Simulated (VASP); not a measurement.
# LiF (Griceite) (Fm-3m) in VASP: single point with LDA

Aim: the single point of LiF (Griceite) with LDA.

Program: VASP 6.6.1. These are calculated values, not measurements. Logs are shortened: lines on timing, memory, paths and dates and some standing lists are left out, and cuts for length are marked.

## 1. The cell of the first run

The structure is cubic, space group Fm-3m (No. 225). Conventional cell: a = 4.008 Å, b = 4.008 Å, c = 4.008 Å, α = 90.00°, β = 90.00°, γ = 90.00°. Li (site symmetry m-3m) has 6 F at 2.00 Å as nearest neighbours. Around F (site symmetry m-3m) lie 6 Li at 2.00 Å.

## 2. Single point, LDA (strain hydro of -0.005)

Input file INCAR:

```
SYSTEM = LiF
PREC = Accurate
ENCUT = 520
EDIFF = 1E-7
ISMEAR = 0
SIGMA = 0.01
LREAL = .FALSE.
LASPH = .TRUE.
NELM = 80
ALGO = Normal
ISIF = 2
LWAVE = .FALSE.
LCHARG = .FALSE.
GGA = CA
NBANDS = 12
```

Input file KPOINTS:

```
regular mesh
0
G
  8 8 8
  0 0 0
```

Input file POSCAR:

```
LiF
1.0
    0.0000000000      2.0039300000      2.0039300000
    2.0039300000      0.0000000000      2.0039300000
    2.0039300000      2.0039300000      0.0000000000
Li F
1 1
Direct
    0.0000000000      0.0000000000      0.0000000000
    0.5000000000      0.5000000000      0.5000000000
```

Potentials or basis: VASP PAW LDA potentials, release 64 (Li_sv, F).

Run with:

```sh
> cat potpaw_LDA.64/Li_sv/POTCAR potpaw_LDA.64/F/POTCAR > POTCAR
> mpirun -np 1 vasp_std > vasp.out
```

OUTCAR:

```text
SYSTEM = LiF
   PREC = Accurate
   ENCUT = 520
   EDIFF = 1E-7
   ISMEAR = 0
   LREAL = .FALSE.
   LASPH = .TRUE.
   NELM = 80
   ISIF = 2
   GGA = CA

 ion  position               nearest neighbor table
   1  0.000  0.000  0.000-   2 2.00   2 2.00   2 2.00   2 2.00   2 2.00   2 2.00
   2  0.500  0.500  0.500-   1 2.00   1 2.00   1 2.00   1 2.00   1 2.00   1 2.00

  LATTYP: Found a face centered cubic cell.
 ALAT       =     4.0078600000

  Lattice vectors:

 A1 = (   0.0000000000,   2.0039300000,   2.0039300000)
 A2 = (   2.0039300000,   0.0000000000,   2.0039300000)
 A3 = (   2.0039300000,   2.0039300000,   0.0000000000)

Analysis of symmetry for initial positions (statically):
=====================================================================
 Subroutine PRICEL returns:
 Original cell was already a primitive cell.

 Routine SETGRP: Setting up the symmetry group for a
 face centered cubic supercell.

 Subroutine GETGRP returns: Found 48 space group operations
 (whereof 48 operations were pure point group operations)
 out of a pool of 48 trial point group operations.

The static configuration has the point symmetry O_h .

Analysis of symmetry for dynamics (positions and initial velocities):
=====================================================================
 Subroutine PRICEL returns:
 Original cell was already a primitive cell.

 Routine SETGRP: Setting up the symmetry group for a
 face centered cubic supercell.

 Subroutine GETGRP returns: Found 48 space group operations
 (whereof 48 operations were pure point group operations)
 out of a pool of 48 trial point group operations.

The dynamic configuration has the point symmetry O_h .

 Subroutine INISYM returns: Found 48 space group operations
 (whereof 48 operations are pure point group operations),
 and found     1 'primitive' translations

----------------------------------------------------------------------------------------

                                     Primitive cell

  volume of cell :      16.0945

  direct lattice vectors                    reciprocal lattice vectors
     0.000000000  2.003930000  2.003930000    -0.249509713  0.249509713  0.249509713
     2.003930000  0.000000000  2.003930000     0.249509713 -0.249509713  0.249509713
     2.003930000  2.003930000  0.000000000     0.249509713  0.249509713 -0.249509713

  length of vectors
     2.833984984  2.833984984  2.833984984     0.432163501  0.432163501  0.432163501

  position of ions in fractional coordinates (direct lattice)
     0.000000000  0.000000000  0.000000000
     0.500000000  0.500000000  0.500000000

  ion indices of the primitive-cell ions
   primitive index   ion index
                 1           1
                 2           2

----------------------------------------------------------------------------------------

 KPOINTS: regular mesh

Automatic generation of k-mesh.
 Grid dimensions read from file:
 generate k-points for:    8    8    8

 Generating k-lattice:

  Cartesian coordinates                     Fractional coordinates (reciprocal lattice)
    -0.031188714  0.031188714  0.031188714     0.125000000  0.000000000  0.000000000
     0.031188714 -0.031188714  0.031188714     0.000000000  0.125000000  0.000000000
     0.031188714  0.031188714 -0.031188714     0.000000000  0.000000000  0.125000000

  Length of vectors
     0.054020438  0.054020438  0.054020438

  Shift w.r.t. Gamma in fractional coordinates (k-lattice)
     0.000000000  0.000000000  0.000000000

 Subroutine IBZKPT returns following result:
 ===========================================

 Found     29 irreducible k-points:

 Following reciprocal coordinates:
            Coordinates               Weight
  0.000000  0.000000  0.000000      1.000000
  0.125000  0.000000  0.000000      8.000000
  0.250000  0.000000  0.000000      8.000000
  0.375000  0.000000  0.000000      8.000000
  0.500000  0.000000  0.000000      4.000000
  0.125000  0.125000  0.000000      6.000000
[... 16 lines left out ...]
  0.500000  0.250000  0.125000     48.000000
 -0.375000  0.250000  0.125000     24.000000
 [... further k-points ...]
   k-points           NKPTS =     29   k-points in BZ     NKDIM =     29   number of bands    NBANDS=     12
   number of dos      NEDOS =    301   number of ions     NIONS =      2
   total plane-waves  NPLWV =  13824
   dimension x,y,z NGX =    24 NGY =   24 NGZ =   24
   dimension x,y,z NGXF=    48 NGYF=   48 NGZF=   48
   ions per type =               1   1
   NGX,Y,Z   is equivalent  to a cutoff of  14.08, 14.08, 14.08 a.u.
   NGXF,Y,Z  is equivalent  to a cutoff of  28.16, 28.16, 28.16 a.u.
 SYSTEM =  LiF
   PREC   = accura    normal or accurate (medium, high low for compatibility)
   ISTART =      0    job   : 0-new  1-cont  2-samecut
   ICHARG =      2    charge: 1-file 2-atom 10-const
   ISPIN  =      1    spin polarized calculation?
   LNONCOLLINEAR =      F non collinear calculations
   LSORBIT =      F    spin-orbit coupling
   LASPH  =      T    aspherical Exc in radial PAW
   ENCUT  =  520.0 eV  38.22 Ry    6.18 a.u.   5.27  5.27  5.27*2*pi/ulx,y,z
   NELM   =     80;   NELMIN=  2; NELMDL= -5     # of ELM steps
   EDIFF  = 0.1E-06   stopping-criterion for ELM
   LREAL  =      F    real-space projection
   EDIFFG = 0.1E-05   stopping-criterion for IOM
   NSW    =      0    number of steps for IOM
   IBRION =     -1    ionic relax: 0-MD 1-quasi-New 2-CG
   NFREE  =      0    steps in history (QN), initial steepest desc. (CG)
   ISIF   =      2    stress and relaxation
   ISYM   =      2    0-nonsym 1-usesym 2-fastsym
   POTIM  = 0.5000    time-step for ionic-motion
   TEBEG  =    0.0;   TEEND  =   0.0 temperature during run
   PSTRESS=    0.0 pullay stress
   NELECT =      10.0000    total number of electrons
   NUPDOWN=      -1.0000    fix difference up-down
   EMIN   =  10.00;   EMAX   =-10.00  energy-range for DOS
   EFERMI =   0.00;   METHOD = LEGACY
   ISMEAR =     0;   SIGMA  =   0.01  broadening in eV -4-tet -1-fermi 0-gaus
   EFERMI_NEDOS =   21; number of points for ismear=-14 and -15
   IALGO  =     38    algorithm
   IMIX   =      4    mixing-type and parameters
     AMIX     =   0.40;   BMIX     =  1.00
     AMIX_MAG =   1.60;   BMIX_MAG =  1.00
  volume/ion in A,a.u.               =       8.05        54.31
  Fermi-wavevector in a.u.,A,eV,Ry     =   1.396955  2.639861 26.551526  1.951482
  Thomas-Fermi vector in A             =   2.520258
   LORBIT       =      0    0 simple, 1 ext, 2 COOP (PROOUT), +10 PAW based schemes
   GGA     = CA    functional components
   LHFCALC =     F    Hartree Fock is set to
   AEXX    =    0.0000 exact exchange contribution
   IVDW    =     0    specifies the selected vdW correction
   LEPSILON=     F    determine dielectric tensor
   LRPA    =     F    only Hartree local field effects (RPA)
 non-spin polarized calculation
 Gauss-broadening in eV      SIGMA  =   0.01
  energy-cutoff  :      520.00
  volume of cell :       16.09
 maximum number of plane-waves:       445
 NGX is ok and might be reduce to    24
   NGX = 11   NGY = 11   NGZ = 11

 number of electron      10.0000000 magnetization

 number of electron       9.9999994 magnetization

 Free energy of the ion-electron system (eV)
  ---------------------------------------------------
  ext. energy  EPLUGINS =         0.00000000
  ---------------------------------------------------
  free energy    TOTEN  =       -10.48055764 eV

  energy without entropy =      -10.48055764  energy(sigma->0) =      -10.48055764

 E-fermi :  -1.0356     XC(G=0): -10.7451

 val. band max:       -1.2048015577   @ k =   0.0000   0.0000   0.0000
 cond. band min:       7.7703345203   @ k =   0.0000   0.0000   0.0000
 fundamental gap:      8.9751360780
 Fermi energy:        -1.0355999044

 k-point     1 :       0.0000    0.0000    0.0000
  band No.  band energies     occupation
      1     -40.9268      2.00000
      2     -20.8141      2.00000
      3      -1.2048      2.00000
      4      -1.2048      2.00000
      5      -1.2048      2.00000
      6       7.7703      0.00000
      7      22.4460      0.00000
      8      22.4460      0.00000
      9      22.4460      0.00000
     10      22.8475      0.00000
     11      22.8475      0.00000
     12      22.8475      0.00000

 k-point     2 :       0.1250    0.0000    0.0000
  band No.  band energies     occupation
      1     -40.9162      2.00000
      2     -20.7516      2.00000
      3      -1.6577      2.00000
      4      -1.2414      2.00000
      5      -1.2414      2.00000
      6       8.1923      0.00000
      7      19.0648      0.00000
      8      20.8054      0.00000
      9      20.8054      0.00000
     10      24.1318      0.00000
     11      24.2068      0.00000
     12      24.2068      0.00000

 k-point     3 :       0.2500    0.0000    0.0000
  band No.  band energies     occupation
      1     -40.8901      2.00000
      2     -20.5935      2.00000
      3      -2.6301      2.00000
      4      -1.3268      2.00000
      5      -1.3268      2.00000
      6       8.9536      0.00000
      7      16.4462      0.00000
      8      19.0017      0.00000
      9      19.0017      0.00000
     10      25.5636      0.00000
     11      26.0818      0.00000
     12      26.0818      0.00000
[... 286 lines left out ...]
 k-point    23 :       0.5000    0.2500    0.1250
  band No.  band energies     occupation
      1     -40.8516      2.00000
      2     -20.2901      2.00000
      3      -3.4238      2.00000
      4      -2.3852      2.00000
      5      -1.6371      2.00000
      6      10.8345      0.00000
      7      14.4545      0.00000
      8      17.5592      0.00000
      9      18.0377      0.00000
     10      24.2526      0.00000
     11      28.9471      0.00000
     12      31.6405      0.00000

 k-point    24 :      -0.3750    0.2500    0.1250
  band No.  band energies     occupation
      1     -40.8433      2.00000
      2     -20.2228      2.00000
      3      -3.6463      2.00000
      4      -2.5073      2.00000
      5      -1.7079      2.00000
      6      11.0128      0.00000
      7      14.2593      0.00000
      8      17.4126      0.00000
      9      17.7471      0.00000
     10      26.2144      0.00000
     11      27.2870      0.00000
     12      32.8591      0.00000

 [... further k-points ...]
[... 5 lines left out ...]
  --------------------------------------------------------------------------------------
  -------------------------------------------------------------------------------------
  Total       -0.5849362     -0.5849362     -0.5849362      0.0000000      0.0000000     -0.0000000
  in kB      -58.2292787    -58.2292787    -58.2292787      0.0000000      0.0000000     -0.0000000
  external PRESSURE =     -58.2292787 kB  Pullay stress =       0.0000000 kB

 VOLUME and BASIS-vectors are now :
 -----------------------------------------------------------------------------
  energy-cutoff  :      520.00
  volume of cell :       16.09
      direct lattice vectors                 reciprocal lattice vectors
     0.000000000  2.003930000  2.003930000    -0.249509713  0.249509713  0.249509713
     2.003930000  0.000000000  2.003930000     0.249509713 -0.249509713  0.249509713
     2.003930000  2.003930000  0.000000000     0.249509713  0.249509713 -0.249509713

 POSITION                                       TOTAL-FORCE (eV/Angst)
 -----------------------------------------------------------------------------------
      0.00000      0.00000      0.00000         0.000000      0.000000     -0.000000
      2.00393      2.00393      2.00393        -0.000000     -0.000000      0.000000
 -----------------------------------------------------------------------------------
    total drift:                               -0.000000     -0.000000      0.000000

  FREE ENERGIE OF THE ION-ELECTRON SYSTEM (eV)
  ---------------------------------------------------
  free  energy   TOTEN  =       -10.4805576370 eV

  energy  without entropy=      -10.4805576370  energy(sigma->0) =      -10.48055764
```

Run time: 3.6 s. Hardware: 1 thread of Intel Xeon Platinum 8488C (Sapphire Rapids), shared host; peak memory 0.12 GiB.

What came out:

```
Free energy            : -10.4806 eV
Band gap on the k mesh : 8.98 eV, direct
```

Caveat: the cutoff is under 1.25 times the usual one of these potentials, so pressure, stress and relaxed cells hold a basis-set (Pulay) error. A k mesh can miss the band edges.
